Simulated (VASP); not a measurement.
**CuSiO3 with PBEsol: from relaxation to properties**

How well does PBEsol reproduce what experiment finds for CuSiO3? The cell is relaxed first, and properties follow on it. The steps: full relaxation (PBEsol), second relaxation, density, ELF and potential (PBEsol), bands along the symmetry lines (PBEsol), density of states (PBEsol), zone-centre phonons (PBEsol) and electric field gradients (PBEsol). The start is a computed cell from the Materials Project.

Method: PBEsol, no spin polarisation; plane waves and PAW (Si, Cu, O), in VASP 6.6.1.

**Measured values to reproduce.**

For CuSiO3, orthorhombic, CuGeO3 type (powder from decomposed dioptase, earlier work), “Vibrational spectra of copper polysilicate, CuSiO3” (2009, arxiv:0903.3901) quotes earlier work: lattice constant a (a, Pmma standard setting) 8.7735 ± 0.0011 Å [multi-phase powder sample]; lattice constant b (b, Pmma standard setting (chain axis)) 2.8334 ± 0.0004 Å [multi-phase powder sample]; lattice constant c (c, Pmma standard setting) 4.6357 ± 0.0006 Å [multi-phase powder sample].

Most raw output is cut from this account.

## (1) Starting point

Before any relaxation, the start is as follows. Symmetry: Pmma, No. 51, orthorhombic system. Conventional cell: a = 8.958 Å, b = 2.860 Å, c = 4.918 Å, α = 90.00°, β = 90.00°, γ = 90.00°. Si has 4 O at 1.64 to 1.67 Å nearest. Cu has 4 O at 1.93 Å nearest. Nearest to O lie 1 Si at 1.64 Å and 2 Cu at 1.93 Å. Nearest to O lie 2 Si at 1.67 Å. Farther neighbours and most contacts between anions are not listed.

Structure file:

```xyz
10
Lattice="8.9581 0.0000 0.0000 0.0000 2.8603 0.0000 0.0000 0.0000 4.9182" Properties=species:S:1:pos:R:3 pbc="T T T"
Si    6.7186    1.4301    4.3175
Si    2.2395    1.4301    0.6007
Cu    4.4791    0.0000    2.4591
Cu    0.0000    0.0000    2.4591
O     5.3503    1.4301    3.4214
O     3.6079    1.4301    1.4968
O     8.0869    1.4301    3.4214
O     0.8712    1.4301    1.4968
O     2.2395    0.0000    4.6489
O     6.7186    0.0000    0.2694
```

## (2) Full relaxation (PBEsol)

Properties are meant for the cell that this level of theory prefers, so cell and atoms are relaxed first (ISIF = 3) until forces and stress are small; EDIFFG sets the threshold. PBEsol restores the gradient expansion of exchange and is tuned for the cells of solids.

INCAR reads:

```
SYSTEM = CuSiO3
PREC = Accurate
ENCUT = 520
EDIFF = 1E-06
NELM = 100
ISMEAR = 0
SIGMA = 0.05
LREAL = .FALSE.
ALGO = Normal
GGA = PS
NBANDS = 43
LASPH = .TRUE.
LORBIT = 11
LWAVE = .FALSE.
LCHARG = .FALSE.
KPAR = 8
IBRION = 2
NSW = 60
ISIF = 3
EDIFFG = -0.01
```

POSCAR reads:

```
CuSiO3
1.0
    8.9581390000      0.0000000000      0.0000000000
    0.0000000000      2.8602530000      0.0000000000
    0.0000000000      0.0000000000      4.9182360000
Si Cu O
2 2 6
Direct
    0.7500000000      0.5000000000      0.8778590000
    0.2500000000      0.5000000000      0.1221410000
    0.5000000000      0.0000000000      0.5000000000
    0.0000000000      0.0000000000      0.5000000000
    0.5972540000      0.5000000000      0.6956570000
    0.4027460000      0.5000000000      0.3043430000
    0.9027460000      0.5000000000      0.6956570000
    0.0972540000      0.5000000000      0.3043430000
    0.2500000000      0.0000000000      0.9452320000
    0.7500000000      0.0000000000      0.0547680000
```

KPOINTS reads:

```
Automatic mesh
0
Gamma
3 8 5
0 0 0
```

Potentials, in the order of the species: Si, Cu and O (PBE family, release 64).

Run with:

```bash
> mpirun -np 8 vasp_std
```

Run time: 4.7 min. Hardware: 8 MPI ranks of AMD EPYC 9R45, shared host; peak memory 2.9 GiB.

This run has no spin polarisation, although Cu can carry a moment. The k-mesh is coarse for a metal. The PAW data sets were made with PBE, which is usual practice but a small mismatch for other functionals. Oxides and halides of Cu are often magnetic insulators, and a metal at this level, without U or exact exchange, may be an artefact. The run keeps the 8 symmetry operations of its start, so it cannot find a distortion of lower symmetry.

The steps of the relaxation (22 of 25):

```
step  energy less that of the first step (eV)  largest force (eV/Å)  pressure (GPa)  volume (Å³)
   1                                   0.0000                0.6672           -2.45       126.02
   2                                   0.0261                1.3278            1.50       122.54
   3                                  -0.0354                0.3529           -0.88       124.50
   4                                  -0.0530                0.2291            0.95       122.55
   6                                  -0.0580                0.1139           -0.42       123.04
   7                                  -0.0583                0.0797           -0.20       122.99
   8                                  -0.0596                0.0270           -0.01       122.83
   9                                  -0.0596                0.0246           -0.07       122.83
  10                                  -0.0599                0.0467            0.01       122.74
  11                                  -0.0599                0.0702            0.07       122.64
  12                                  -0.0600                0.0714            0.08       122.62
  14                                  -0.0606                0.0685            0.10       122.47
  15                                  -0.0611                0.0656            0.18       122.26
  16                                  -0.0615                0.0733            0.23       121.85
  17                                  -0.0620                0.0594            0.06       121.82
  18                                  -0.0623                0.0656           -0.28       121.76
  19                                  -0.0630                0.0492           -0.26       121.57
  20                                  -0.0644                0.0325           -0.19       120.99
  22                                  -0.0647                0.0681           -0.16       120.55
  23                                  -0.0652                0.0743            0.05       120.13
  24                                  -0.0652                0.0583           -0.01       120.20
  25                                  -0.0654                0.0065            0.01       120.08
```

```
conventional cell, symmetrised  before  after  change
                         a (Å)   8.958  8.914  -0.5 %
                         b (Å)   2.860  2.869  +0.3 %
                         c (Å)   4.918  4.695  -4.5 %
              volume (Å³/atom)   12.60  12.01  -4.7 %
```

The atoms that moved most (Å, as changes of fractional coordinates times the final cell):

```
atom      dx     dy      dz  length
 O10   0.000  0.000   0.067   0.067
  O9   0.000  0.000  -0.067   0.067
 Si1   0.000  0.000   0.043   0.043
 Si2   0.000  0.000  -0.043   0.043
  O8  -0.004  0.000   0.009   0.010
  O6   0.004  0.000   0.009   0.010
  O5  -0.004  0.000  -0.009   0.010
  O7   0.004  0.000  -0.009   0.010
```

The relaxed structure:

```xyz
10
Lattice="8.9140 0.0000 0.0000 0.0000 2.8689 0.0000 0.0000 0.0000 4.6955" Properties=species:S:1:pos:R:3 pbc="T T T"
Si    6.6855    1.4344    4.1651
Si    2.2285    1.4344    0.5304
Cu    4.4570    0.0000    2.3477
Cu    0.0000    0.0000    2.3477
O     5.3197    1.4344    3.2571
O     3.5943    1.4344    1.4383
O     8.0513    1.4344    3.2571
O     0.8627    1.4344    1.4383
O     2.2285    0.0000    4.3716
O     6.6855    0.0000    0.3239
```

Numbers from this step:

```
electrons                       : 66
bands                           : 43
irreducible k-points            : 30
symmetry operations             : 8
free energy (TOTEN)             : -69.6124 eV
energy at zero smearing         : -69.6099 eV
Fermi energy                    : 3.860 eV
pressure                        : 0.01417 GPa
metallic                        : yes
SCF cycles over all ionic steps : 182
```

It ends with a largest force of 0.006 eV/Å and a pressure of 0.01 GPa.

## (3) Second relaxation

A relaxation keeps the plane waves of the cell it began with, so it is repeated from the new cell, on a basis made for it.

INCAR is that of step 2.

POSCAR reads:

```
CuSiO3
1.0
    8.9139591707      0.0000000000      0.0000000000
    0.0000000000      2.8688644792      0.0000000000
    0.0000000000      0.0000000000      4.6954731614
Si Cu O
2 2 6
Direct
    0.7500000000      0.5000000000      0.8870391530
    0.2500000000      0.5000000000      0.1129608470
    0.5000000000      0.0000000000      0.5000000000
    0.0000000000      0.0000000000      0.5000000000
    0.5967789842      0.5000000000      0.6936744412
    0.4032210158      0.5000000000      0.3063255588
    0.9032210158      0.5000000000      0.6936744412
    0.0967789842      0.5000000000      0.3063255588
    0.2500000000      0.0000000000      0.9310257324
    0.7500000000      0.0000000000      0.0689742676
```

KPOINTS is that of step 2.

Run with:

```bash
> mpirun -np 8 vasp_std
```

It took 22 s on 8 MPI ranks; peak memory 2.5 GiB; 2.9 min of CPU time.

Little changed from the start: no atom moved by 0.005 Å and no cell edge by 0.1 %.

Numbers from this step:

| Item | Value |
| --- | --- |
| free energy (TOTEN) | -69.6047 eV |
| energy at zero smearing | -69.6022 eV |
| Fermi energy | 3.859 eV |
| pressure | 0.02624 GPa |
| SCF cycles over all ionic steps | 16 |

It ends with a largest force of 0.008 eV/Å and a pressure of 0.03 GPa. The volume moved by under 0.01 %: the run met its threshold at the first step.

## (4) Density, ELF and potential (PBEsol)

The relaxed cell gets a fresh self-consistent run, on a basis set for its own volume, to fix the density and to check the remaining stress.

INCAR: that of step 3 with these lines changed.

```diff
@@ -14,7 +14,5 @@
 LWAVE = .FALSE.
-LCHARG = .FALSE.
-KPAR = 8
-IBRION = 2
-NSW = 60
-ISIF = 3
-EDIFFG = -0.01
+LCHARG = .TRUE.
+ISIF = 2
+LELF = .TRUE.
+LVHAR = .TRUE.
```

POSCAR is that of step 3.

KPOINTS is that of step 3.

Run with:

```bash
> mpirun -np 8 vasp_std
```

Elapsed: 22 s, on 8 MPI ranks; peak memory 1.2 GiB.

This step gave:

| Property | Result |
| --- | --- |
| SCF cycles | 15 |
| bands | 48 |
| pressure | 0.04983 GPa |

Valence electrons inside each PAW sphere by angular momentum. Sphere charges, by row:

```
atom  s (e)  p (e)  d (e)  tot (e)
 Si1  0.659  0.968      0    1.627
 Si2  0.659  0.968      0    1.627
 Cu3  0.381  0.418  9.145    9.943
 Cu4  0.381  0.418  9.145    9.943
  O5  1.555  3.537      0    5.092
  O6  1.555  3.537      0    5.092
  O7  1.555  3.537      0    5.092
  O8  1.555  3.537      0    5.092
  O9   1.55  3.598      0    5.149
 O10   1.55  3.598      0    5.149
```

Valence density in the ac plane at fractional y = 0.500, with atoms of Si and O within 0.2 Å of it. It is the smooth field of the valence electrons, not physical close to the nuclei.

Ten even steps from '0' (-0.1 e/Å³) to '9' (7.1 e/Å³), each cell a mean:
```
0000000000000000000000000
0000000000000011100001110
0000000000000145310012541
0000000000000289410014982
0000000000000267310013762
0000000000000012100001220
0010000000100000000000000
0243100013520000000000000
1597200027951000000000000
1476200025741000000000000
0122100012210000000000000
0000000000000000000000000
0000000000000000000000000
```
Columns run along a (8.9 Å), rows up along c (4.7 Å). Atoms in or near the plane, at fractional coordinates: Si at (0.75, 0.89), Si at (0.25, 0.11), O at (0.60, 0.69), O at (0.40, 0.31), O at (0.90, 0.69), O at (0.10, 0.31).

Electrostatic potential energy in the ac plane at fractional y = 0.500, with atoms of Si and O within 0.2 Å of it. With pseudopotentials it is smooth inside the atoms' cores, unlike the true potential.

Values in eV, 7 rows by 16 columns, each cell a mean:
```
  5   4   0  -8 -11  -3   3   5   5   1 -11 -64 -72 -28  -1   4
  4   4   4   3   3   4   4   5  -5 -38 -29 -34 -43 -23 -40 -17
  2   4   5   5   5   5   4   3  -6 -38 -23   0  -1 -10 -39 -19
  1  -4   1   4   4   3  -4  -1   1   2   4   5   5   4   2   1
-10 -48 -32  -5  -6 -16 -49 -26   3   4   5   5   5   5   4   4
  0 -24 -22 -49 -61 -24 -27  -8   5   4   3   1   1   2   4   5
  5   3 -10 -56 -67 -23   0   5   5   4  -2 -20 -25  -7   2   5
```
Columns run along a (8.9 Å; values clipped at the 3rd and 97th percentile), rows up along c (4.7 Å). Atoms in or near the plane, at fractional coordinates: Si at (0.75, 0.89), Si at (0.25, 0.11), O at (0.60, 0.69), O at (0.40, 0.31), O at (0.90, 0.69), O at (0.10, 0.31).

ELF in the ac plane at fractional y = 0.500, with atoms of Si and O within 0.2 Å of it. It is the smooth field of the valence electrons, not physical close to the nuclei.

Ten even steps from '0' (0.01) to '9' (0.84), each cell a mean:
```
0000122210000255420014553
3000011100003799851058998
6100000000016999983399999
6100000000016985994499679
4000000000004887983389889
1123200023211589961169985
1588620268851135520025531
5999941489995101100001101
8967963698598300000000002
9978972798798400000000003
7999951499997300000000002
3677510157763000011110000
0123211123210001111111100
```
Columns run along a (8.9 Å), rows up along c (4.7 Å). Atoms in or near the plane, at fractional coordinates: Si at (0.75, 0.89), Si at (0.25, 0.11), O at (0.60, 0.69), O at (0.40, 0.31), O at (0.90, 0.69), O at (0.10, 0.31).

In this run the pressure is 0.05 GPa, small enough to go on.

## (5) Bands along the symmetry lines (PBEsol)

The mesh alone shows little of the dispersion and can miss band extrema, so KPOINTS_OPT adds a path through the symmetry points after the self-consistent cycle.

INCAR reads:

```
SYSTEM = CuSiO3
PREC = Accurate
ENCUT = 520
EDIFF = 1E-06
NELM = 100
ISMEAR = 0
SIGMA = 0.05
LREAL = .FALSE.
ALGO = Normal
GGA = PS
NBANDS = 57
LASPH = .TRUE.
LORBIT = 11
LWAVE = .FALSE.
LCHARG = .FALSE.
KPAR = 8
```

POSCAR is that of step 4.

KPOINTS is that of step 4.

KPOINTS_OPT reads:

```
Line mode
12
Line-mode
Reciprocal
  0.00000000   0.00000000   0.00000000 GAMMA
  0.00000000   0.50000000   0.00000000 X

  0.00000000   0.50000000   0.00000000 X
  0.00000000   0.50000000   0.50000000 S

  0.00000000   0.50000000   0.50000000 S
  0.00000000   0.00000000   0.50000000 Y

  0.00000000   0.00000000   0.50000000 Y
  0.00000000   0.00000000   0.00000000 GAMMA

  0.00000000   0.00000000   0.00000000 GAMMA
  0.50000000   0.00000000   0.00000000 Z

  0.50000000   0.00000000   0.00000000 Z
  0.50000000   0.50000000   0.00000000 U

  0.50000000   0.50000000   0.00000000 U
  0.50000000   0.50000000   0.50000000 R

  0.50000000   0.50000000   0.50000000 R
  0.50000000   0.00000000   0.50000000 T

  0.50000000   0.00000000   0.50000000 T
  0.50000000   0.00000000   0.00000000 Z

  0.00000000   0.00000000   0.50000000 Y
  0.50000000   0.00000000   0.50000000 T

  0.50000000   0.50000000   0.00000000 U
  0.00000000   0.50000000   0.00000000 X

  0.00000000   0.50000000   0.50000000 S
  0.50000000   0.50000000   0.50000000 R
```

Run with:

```bash
> mpirun -np 8 vasp_std
```

Wall time 84 s (8 MPI ranks); peak memory 3.6 GiB; 11 min of CPU time.

Numbers from this step:

```
bands        : 57
Fermi energy : 3.860 eV
pressure     : 0.03464 GPa
```

The electronic bands at the labelled points (eV, zero at the Fermi level; # counts the bands kept):

```
          point    #24    #25    #26    #27    #28   #29   #30   #31
              Γ  -1.64  -1.32  -0.86   0.40   0.62  2.44  3.85  5.58
0.45 of the way  -1.51  -1.33  -1.21  -0.17   0.16  4.22  5.27  6.03
              X  -1.30  -1.29  -0.74  -0.18  -0.09  5.51  6.17  6.32
0.45 of the way  -1.37  -1.33  -0.81  -0.18  -0.08  5.51  6.46  6.59
              S  -1.37  -1.36  -0.93  -0.17  -0.06  5.86  6.00  7.30
0.45 of the way  -1.49  -1.26  -1.20  -0.25   0.08  5.83  5.96  6.91
              Y  -1.49  -1.29  -0.71   0.38   0.60  4.30  4.54  5.07
0.55 of the way  -1.58  -1.31  -0.80   0.39   0.61  3.02  4.13  5.55
              Γ  -1.64  -1.32  -0.86   0.40   0.62  2.44  3.85  5.58
0.55 of the way  -1.63  -1.25  -0.95   0.44   0.58  2.69  3.66  5.13
              Z  -1.65  -1.10  -1.10   0.51   0.51  3.19  3.19  5.18
0.45 of the way  -1.59  -1.28  -1.28   0.00   0.00  4.73  4.73  6.35
              U  -1.45  -0.97  -0.97  -0.15  -0.15  5.88  5.88  6.32
0.45 of the way  -1.45  -1.01  -1.01  -0.14  -0.14  6.04  6.04  6.62
              R  -1.43  -1.08  -1.08  -0.13  -0.13  6.46  6.46  6.68
0.45 of the way  -1.56  -1.23  -1.23  -0.07  -0.07  6.15  6.15  6.71
              T  -1.61  -0.96  -0.96   0.49   0.49  4.44  4.44  5.26
0.45 of the way  -1.65  -1.02  -1.02   0.50   0.50  3.79  3.79  5.27
              Z  -1.65  -1.10  -1.10   0.51   0.51  3.19  3.19  5.18
      jump to Y  -1.49  -1.29  -0.71   0.38   0.60  4.30  4.54  5.07
0.45 of the way  -1.51  -1.20  -0.77   0.41   0.57  4.33  4.52  5.09
              T  -1.61  -0.96  -0.96   0.49   0.49  4.44  4.44  5.26
      jump to U  -1.45  -0.97  -0.97  -0.15  -0.15  5.88  5.88  6.32
0.45 of the way  -1.35  -1.17  -0.81  -0.17  -0.11  5.63  6.16  6.20
              X  -1.30  -1.29  -0.74  -0.18  -0.09  5.51  6.17  6.32
      jump to S  -1.37  -1.36  -0.93  -0.17  -0.06  5.86  6.00  7.30
```

Of the projections kept (Si, Cu, O), the largest for each band there; the rest of the weight can lie on other orbitals:

```
point      #24      #25      #26      #27      #28      #29      #30      #31
    Γ  Cu 0.90  Cu 0.87  Cu 0.67  Cu 0.60  Cu 0.59   O 0.48  Si 0.50  Si 0.57
    X  Cu 0.78  Cu 0.85  Cu 0.60  Cu 0.73  Cu 0.73   O 0.48  Si 0.51   O 0.39
    S  Cu 0.82  Cu 0.88  Cu 0.70  Cu 0.73  Cu 0.72  Cu 0.57  Cu 0.67  Si 0.64
    Y  Cu 0.88  Cu 0.83  Cu 0.60  Cu 0.61  Cu 0.59   O 0.59  Si 0.58   O 0.60
    Γ  Cu 0.90  Cu 0.87  Cu 0.67  Cu 0.60  Cu 0.59   O 0.48  Si 0.50  Si 0.57
    Z  Cu 0.92  Cu 0.77  Cu 0.77  Cu 0.59  Cu 0.59   O 0.54   O 0.54  Si 0.45
```

There is no gap at this level.

Of the bands kept, 2 cross the Fermi level on this path.

## (6) Density of states (PBEsol)

A density of states needs more k-points than a total energy; ISMEAR = -5 takes tetrahedra, and LORBIT projects the states on the PAW spheres. The mesh is finer than in the run before.

INCAR: that of step 5 with these lines changed.

```diff
@@ -5,3 +5,3 @@
 NELM = 100
-ISMEAR = 0
+ISMEAR = -5
 SIGMA = 0.05
@@ -16 +16,2 @@
 KPAR = 8
+NEDOS = 2001
```

POSCAR is that of step 5.

KPOINTS reads:

```
Automatic mesh
0
Gamma
4 11 7
0 0 0
```

Run with:

```bash
> mpirun -np 8 vasp_std
```

Run time: 53 s. Hardware: 8 MPI ranks; peak memory 4 GiB; 6.9 min of CPU time.

With tetrahedra the forces and stress of a metal are not exact derivatives of the energy.

Numbers from this step:

```yaml
irreducible_k_points: 72
free_energy_toten: -69.5994 eV
fermi_energy: 3.842 eV
pressure: 0.008223 GPa
dos_at_the_fermi_level: 5.581 states/eV/cell
```

The density of states has structure finer than the step of the table below, so its rows give means over 1 eV, whole bins alone (the curve runs from -12.0 to 6.91 eV). Peaks (eV: height): total -4.5: 13.8, -4.1: 15.6, -1.9: 22.9, -1.6: 22.8; Cu d -1.9: 20.2, -1.6: 18.2, -0.1: 6.85; O p -6.7: 6.26, -4.5: 7.25, -4.1: 8.66, -3.8: 6.82; Cu p -6.8: 0.317, -4.5: 0.302, -4.1: 0.280, 6.8: 0.221; Si p -7.3: 1.08, -6.7: 1.17, -4.1: 0.238, 6.3: 0.367.

States under -12.0 eV and over 6.9 eV are left out. The density of states by energy, zero at the Fermi level; means over each step; 7 of 8 lines; values in states/eV/cell:

```
energy (eV)   total    Cu d     O p     Cu p     Si p     Cu s      O s
        -11       0       0       0        0        0        0        0
        -10    1.16  0.0172   0.509   0.0149   0.0469  0.00446   0.0377
         -9    2.03  0.0904   0.912   0.0208   0.0852   0.0835   0.0799
         -8   0.910  0.0614   0.433  0.00836   0.0702   0.0469   0.0255
         -7    6.86   0.440    3.54    0.145    0.732    0.156    0.117
         -6    3.95   0.491    2.00   0.0756    0.231   0.0969   0.0536
         -5    6.45   0.936    3.32    0.145    0.125   0.0571   0.0611
         -4    9.84    1.30    5.52    0.190    0.109   0.0518   0.0531
         -3    4.69   0.956    2.53   0.0692   0.0101  0.00435  0.00691
         -2    10.7    9.00   0.850   0.0367   0.0324    0.119   0.0173
         -1    5.32    3.56    1.17  0.00905   0.0130   0.0529  0.00728
          0    3.76    2.30   0.940  0.00779   0.0496   2.6e-4    0.109
          1   0.240   0.128  0.0847   2.5e-4   5.6e-4        0   7.1e-4
          2  2.9e-4       0       0        0   1.5e-6   2.1e-5   5.7e-5
          3   0.218  0.0103  0.0177  0.00152  0.00368   0.0134   0.0412
          4   0.826  0.0241   0.107   0.0138   0.0432   0.0304    0.124
          5    1.45  0.0423   0.234   0.0353    0.106   0.0605    0.153
          6    3.98  0.0860   0.573    0.163    0.303    0.245    0.240
```

The finer mesh and the other smearing move the Fermi level by -0.02 eV from the 3×8×5 run, a small shift, which tests the Fermi level alone. Of the states within 0.3 eV of the Fermi level, the largest shares in the PAW spheres are Cu d 63 % and O p 23 %. The rest lies in smaller channels or between the spheres.

(Continued in part 2 of 2.)

[Lines on the potential files, build, host, timing and source positions are cut from VASP's logs without a mark.]

[Logs are printed without paths, hosts, clocks, repeated set-up lines and the standing remarks that a program may print on its own settings, such as how far it seeks lower states.]

[Hosts, paths, dates, database ids (printed as entryN), source tags and the programs' standing remarks are cut or masked in the printed files.]

[A measured line is paired with the nearest computed mode of its activity, which favours agreement.]

[In band tables of VASP the shares of atoms and orbitals are scaled to a sum of 1 inside the atoms' spheres.]
